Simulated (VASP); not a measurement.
Wanted: the native input for a VASP 6.6.1 run.

```
Task                   : work function
Functional             : PBE
Potentials or basis    : VASP PAW PBE potentials, release 64 (P, Ta_pv)
Cutoff                 : 520 eV
k mesh                 : 9 × 9 × 1
Occupations            : gaussian, width 0.05 eV
Spin                   : no spin polarisation
Dipole correction      : yes
Further INCAR settings : ALGO = Fast; EDIFF = 1e-06
```

The structure of Ta4P5 lies in POSCAR:

```
Ta4P5
1.0
    3.3203021954      0.0000000000      0.0000000000
   -1.6601510977      2.8754660495      0.0000000000
    0.0000000000      0.0000000000     28.2480438000
P Ta
5 4
Direct
    0.0000000000      0.0000000000      0.2655051108
    0.0000000000      0.0000000000      0.3827525554
    0.0000000000      0.0000000000      0.5000000000
    0.0000000000      0.0000000000      0.6172474446
    0.0000000000      0.0000000000      0.7344948892
    0.6666666700      0.3333333400      0.3241288331
    0.6666666700      0.3333333400      0.4413762777
    0.6666666700      0.3333333400      0.5586237223
    0.6666666700      0.3333333400      0.6758711669
```

The cell isn't the ideal one: the (0 0 1) slab of TaP, cut from the database cell, not relaxed.

One way to write it, as run:

INCAR

```
ALGO = Fast ; DIPOL = 0.5 0.5 0.500
EDIFF = 1E-6 ; ENCUT = 520
GGA = PE ; IDIPOL = 3
ISIF = 2 ; ISMEAR = 0
LASPH = T ; LCHARG = T
LDIPOL = T ; LELF = T
LREAL = F ; LVACPOTAV = T
LVHAR = T ; LWAVE = F
NELM = 100 ; PREC = Accurate
SIGMA = 0.05
```

KPOINTS

```
k-points
0
Gamma
  9 9 1
```

Potentials or basis: VASP PAW PBE potentials, release 64 (P, Ta_pv).

Run with:

```console
$ cat potpaw_PBE.64/P/POTCAR potpaw_PBE.64/Ta_pv/POTCAR > POTCAR
$ mpirun -np 1 vasp_std > vasp.out
```

Results of the run:

The largest force is 2.194 eV/Å, the band gap on the k mesh is none (metal or under the smearing width) and the work function of the upper face is 5.51 eV. The work function of the lower face is 5.51 eV.

Wall time 4.3 min on 1 thread of Intel(R) Xeon(R) Platinum 8488C (Sapphire Rapids) (shared host), peak memory 0.45 GiB.
